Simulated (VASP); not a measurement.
# Li3Ti8O16 (a cell with a defect) in VASP: further runs, part 2 of 2

VASP 6.6.1. Earlier steps stand in the parts before.

### Step 3. Single point, LDA

Input file INCAR:

```
ALGO = Normal ; EDIFF = 1E-6
ENCUT = 650 ; GGA = CA
GGA_COMPAT = F ; ISIF = 2
ISMEAR = -1 ; LASPH = T
LCHARG = F ; LREAL = F
LWAVE = F ; NBANDS = 120
NELM = 120 ; PREC = Accurate
SIGMA = 0.05
```

Input file KPOINTS:

```
k-points
0
Gamma
  2 2 1
```

Input file POSCAR:

```
Li3Ti8O16
1.0
   -2.9551890000     -5.1126200000      0.0000000000
    2.9551890000     -5.1126200000      0.0000000000
    0.0000000000      0.0000000000      9.7657150000
Li Ti O
3 8 16
Direct
    0.3372001721      0.3673505279      0.9686131533
    0.2268975473      0.0739462471      0.4978027722
    0.8689123103      0.8555459909      0.9608513048
    0.8547605196      0.3621693520      0.8603466310
    0.0971634353      0.6533715154      0.3787945890
    0.3994457145      0.3693968750      0.6507767224
    0.1278443485      0.1408046025      0.1388019208
    0.3575019559      0.8797697365      0.8690607907
    0.6160213595      0.1668453508      0.3781289952
    0.8733297147      0.8038925315      0.6545040481
    0.6064235486      0.6530872306      0.1676989345
    0.7933601552      0.2760328370      0.2371664543
    0.0609090792     -0.0156680873      0.9769484364
    0.4457853163      0.4748189923      0.4757460155
    0.2061183177      0.6726874610      0.7500730873
    0.2829564117      0.2744290384      0.2989438049
    0.0249303536      0.5014142603      0.5565286310
    0.9922612585      0.4713131906      0.0300950826
    0.2281815690      0.2190450975      0.7910122300
    0.2638276499      0.7879227247      0.2538267807
    0.5762109745      0.4747961412      0.9779109876
    1.0036653674      0.9459025645      0.4795757402
    0.7189838385      0.1924862101      0.7422293196
    0.7599686035      0.7923861578      0.2930353794
    0.5446448961      0.0218356951      0.5474048751
    0.4571853067      0.9711625853      0.0431202426
    0.7214222067      0.7339763952      0.8018460502
```

Potentials or basis: VASP PAW LDA potentials, release 64 (Li_sv, Ti_sv, O).

Run with:

```sh
$ cat potpaw_LDA.64/Li_sv/POTCAR potpaw_LDA.64/Ti_sv/POTCAR potpaw_LDA.64/O/POTCAR > POTCAR
$ mpirun -np 1 vasp_std > vasp.out
```

It took 18 min on 1 thread of Intel Xeon 8259CL, shared host; peak memory 0.46 GiB.

Results (log left out):

```yaml
Free_energy: -243.5295 eV
Pressure: -7.8 GPa
Largest_force: 2.143 eV/Å
Band_gap_on_the_k_mesh: zero (an odd number of electrons rules out a gap without spin polarisation)
```

Forces on the atoms (eV/Å):
```
Li  -0.017  0.310 -0.075
Li   0.474  0.184 -0.379
Li   0.044  2.014  0.140
Ti  -0.404 -0.425  0.825
Ti  -0.665  0.132 -1.135
Ti  -0.585  1.287  0.013
Ti   1.185  0.260  1.077
Ti  -1.005  0.308 -0.100
Ti  -0.856  0.040 -1.395
Ti   1.321 -0.748 -1.056
Ti  -1.103  0.589 -0.300
O    0.517  0.260  0.453
O    1.616 -0.692  0.279
O   -0.090 -1.042  0.717
O    1.031 -1.762  0.650
O   -0.084  0.182 -0.311
O   -0.545 -0.304 -0.424
O   -0.371  0.400  0.737
O   -0.597  0.531 -0.021
O   -0.637 -0.691 -1.355
O    1.863 -0.314  0.696
O    1.107  0.886  0.705
O   -0.605 -0.584  0.112
O   -0.208 -0.091 -0.193
O   -0.106 -0.356  0.373
O   -1.087 -1.113 -0.124
O   -0.194  0.738  0.091
```

Stress tensor (GPa, compression positive):
```
-6.83  3.26  2.84
 3.26 -6.92 -0.53
 2.84 -0.53 -9.70
```

Levels at points of the mesh, in eV from the Fermi level:
```
           k point  band 98  band 99  band 100  band 101  band 102  band 103
(0.00, 0.00, 0.00)    -3.21    -3.09     -0.26     -0.12     -0.01      0.08
(0.50, 0.00, 0.00)    -3.35    -3.20      0.04      0.06      0.18      0.31
(0.00, 0.50, 0.00)    -3.39    -3.34      0.00      0.09      0.14      0.30
(0.50, 0.50, 0.00)    -3.48    -3.25     -0.16     -0.06      0.08      0.11
```

Caveat: the k points lie up to 0.64 Å⁻¹ apart, too coarse for converged energies and pressures of a metal; an odd number of electrons without spin polarisation forces a metal; a magnetic or distorted state may lie lower; semilocal functionals often make such compounds metallic where correlation or magnetic order opens a gap, which also shifts bond lengths.

### Step 4. Single point, LDA

Input file INCAR:

```
SYSTEM = Li3Ti8O16
PREC = Accurate
ENCUT = 650
EDIFF = 1E-6
ISMEAR = -1
SIGMA = 0.05
LREAL = .False.
LASPH = .True.
NELM = 120
ALGO = Normal
ISIF = 2
LWAVE = .False.
LCHARG = .False.
NBANDS = 120
GGA_COMPAT = .False.
```

Input file KPOINTS:

```
Automatic mesh
0
Gamma
  2 2 1
  0 0 0
```

Input file POSCAR:

```
Li3Ti8O16
1.0
   -2.9551890000     -5.1126200000      0.0000000000
    2.9551890000     -5.1126200000      0.0000000000
    0.0000000000      0.0000000000      9.7657150000
Li Ti O
3 8 16
Direct
    0.2337353722      0.4974748488      1.0137096977
    0.2040041441      0.0897982507      0.4503510496
    0.8100839910      0.8784044944      0.9677632411
    0.8776245715      0.3751186404      0.8732591520
    0.1171213817      0.6398290664      0.3631787329
    0.3750155708      0.3665220362      0.6610371079
    0.1156734614      0.1303256545      0.1606948390
    0.3730747466      0.8777125210      0.8830382619
    0.6002408678      0.1882198431      0.3691793176
    0.8901445385      0.8374237142      0.6215929914
    0.6078054134      0.6341996643      0.1471986434
    0.7844528924      0.2734195879      0.2391427561
    0.0042594202      0.0420573411      0.9933937249
    0.4857611170      0.4717518607      0.4652705921
    0.2233493945      0.7186138260      0.7450964932
    0.2505475555      0.2583304757      0.2983191707
    0.0406071525      0.5238588160      0.5430221955
    0.9589085821      0.4737619469      0.0448098270
    0.2216187313      0.2166105914      0.7887389710
    0.2395652750      0.7888702433      0.2462594905
    0.5086465431      0.5367665719      0.9921649362
    0.9382301453      0.9912893574      0.4496035365
    0.6975679004      0.2277502339      0.7553056791
    0.7831633573      0.7392067778      0.2737536371
    0.5439309291      0.0245056064      0.5474970343
    0.4896726167      0.9649044885      0.0334332919
    0.7255799987      0.7142101676      0.7802193695
```

Run with:

```sh
$ cat potpaw_LDA.64/Li_sv/POTCAR potpaw_LDA.64/Ti_sv/POTCAR potpaw_LDA.64/O/POTCAR > POTCAR
$ mpirun -np 1 vasp_std > vasp.out
```

Wall time 19 min (1 thread of Intel Xeon 8259CL, shared host); peak memory 0.46 GiB.

The run converged. Its results:

| Quantity | Value |
| --- | --- |
| Free energy | -242.6131 eV |
| Pressure | -6.1 GPa |
| Largest force | 3.385 eV/Å |
| Band gap on the k mesh | zero (an odd number of electrons rules out a gap without spin polarisation) |

Forces on the atoms (eV/Å):
```
Li  -0.765 -0.470 -0.116
Li  -0.064  0.127  0.542
Li   0.191 -0.408 -0.310
Ti   0.283  2.185 -0.658
Ti   1.076  2.068 -0.654
Ti  -1.401 -0.932  1.091
Ti   0.232  0.316 -1.396
Ti   0.022  1.696 -1.764
Ti  -1.727  0.729 -0.617
Ti   2.408 -0.042  2.379
Ti  -0.772 -1.057  2.156
O    0.591  0.592 -0.249
O   -1.242 -0.446 -1.099
O    1.646  0.525  1.128
O    0.067  1.194 -1.224
O   -0.372 -1.527  0.399
O   -0.955  0.005  0.037
O    0.542 -0.506 -0.138
O    0.554 -0.564 -0.194
O   -0.377 -1.716 -1.730
O   -0.187  0.118 -1.748
O   -1.859 -0.253  1.621
O    0.096 -0.028 -0.767
O   -0.010 -1.096  0.775
O    1.200 -0.068 -0.162
O    0.786 -0.164  1.772
O    0.037 -0.280  0.924
```

Stress tensor (GPa, compression positive):
```
-5.93 -0.56  1.71
-0.56 -5.77 -0.40
 1.71 -0.40 -6.71
```

Levels at points of the mesh, in eV from the Fermi level:
```csv
k point,band 97,band 98,band 99,band 100,band 101,band 102,band 103,band 104
"(0.00, 0.00, 0.00)",-3.05,-2.90,-2.87,-0.43,-0.10,0.06,0.15,0.21
"(0.50, 0.00, 0.00)",-3.24,-3.22,-3.10,0.01,0.11,0.13,0.23,0.33
"(0.00, 0.50, 0.00)",-3.30,-3.26,-3.10,-0.07,0.16,0.23,0.31,0.37
"(0.50, 0.50, 0.00)",-3.42,-3.25,-3.20,-0.35,-0.11,0.04,0.12,0.22
```

Caveat: the k points lie up to 0.64 Å⁻¹ apart, too coarse for converged energies and pressures of a metal; an odd number of electrons without spin polarisation forces a metal; a magnetic or distorted state may lie lower; semilocal functionals often make such compounds metallic where correlation or magnetic order opens a gap, which also shifts bond lengths.

### Step 5. Summary

| cell | gap on the mesh (eV) | pressure (GPa) | largest force (eV/Å) |
| --- | --- | --- | --- |
| as given, atomic positions A | none | -6.8 | 3.88 |
| as given, atomic positions B | none | -7.8 | 2.14 |
| as given, atomic positions C | none | -6.1 | 3.39 |

Alike in all rows: task single point; level LDA; potentials or basis VASP PAW LDA potentials, release 64 (Li_sv, Ti_sv, O); no spin polarisation; k mesh 2 × 2 × 1; cutoff (eV) 650; smearing fermi-dirac 0.05 eV.

Caveats: all runs use coarse meshes; an odd number of electrons without spin polarisation forces a metal; a magnetic or distorted state may lie lower; semilocal functionals often make such compounds metallic where correlation or magnetic order opens a gap, which also shifts bond lengths.

Absolute energies hang on the potentials; compare differences alone.
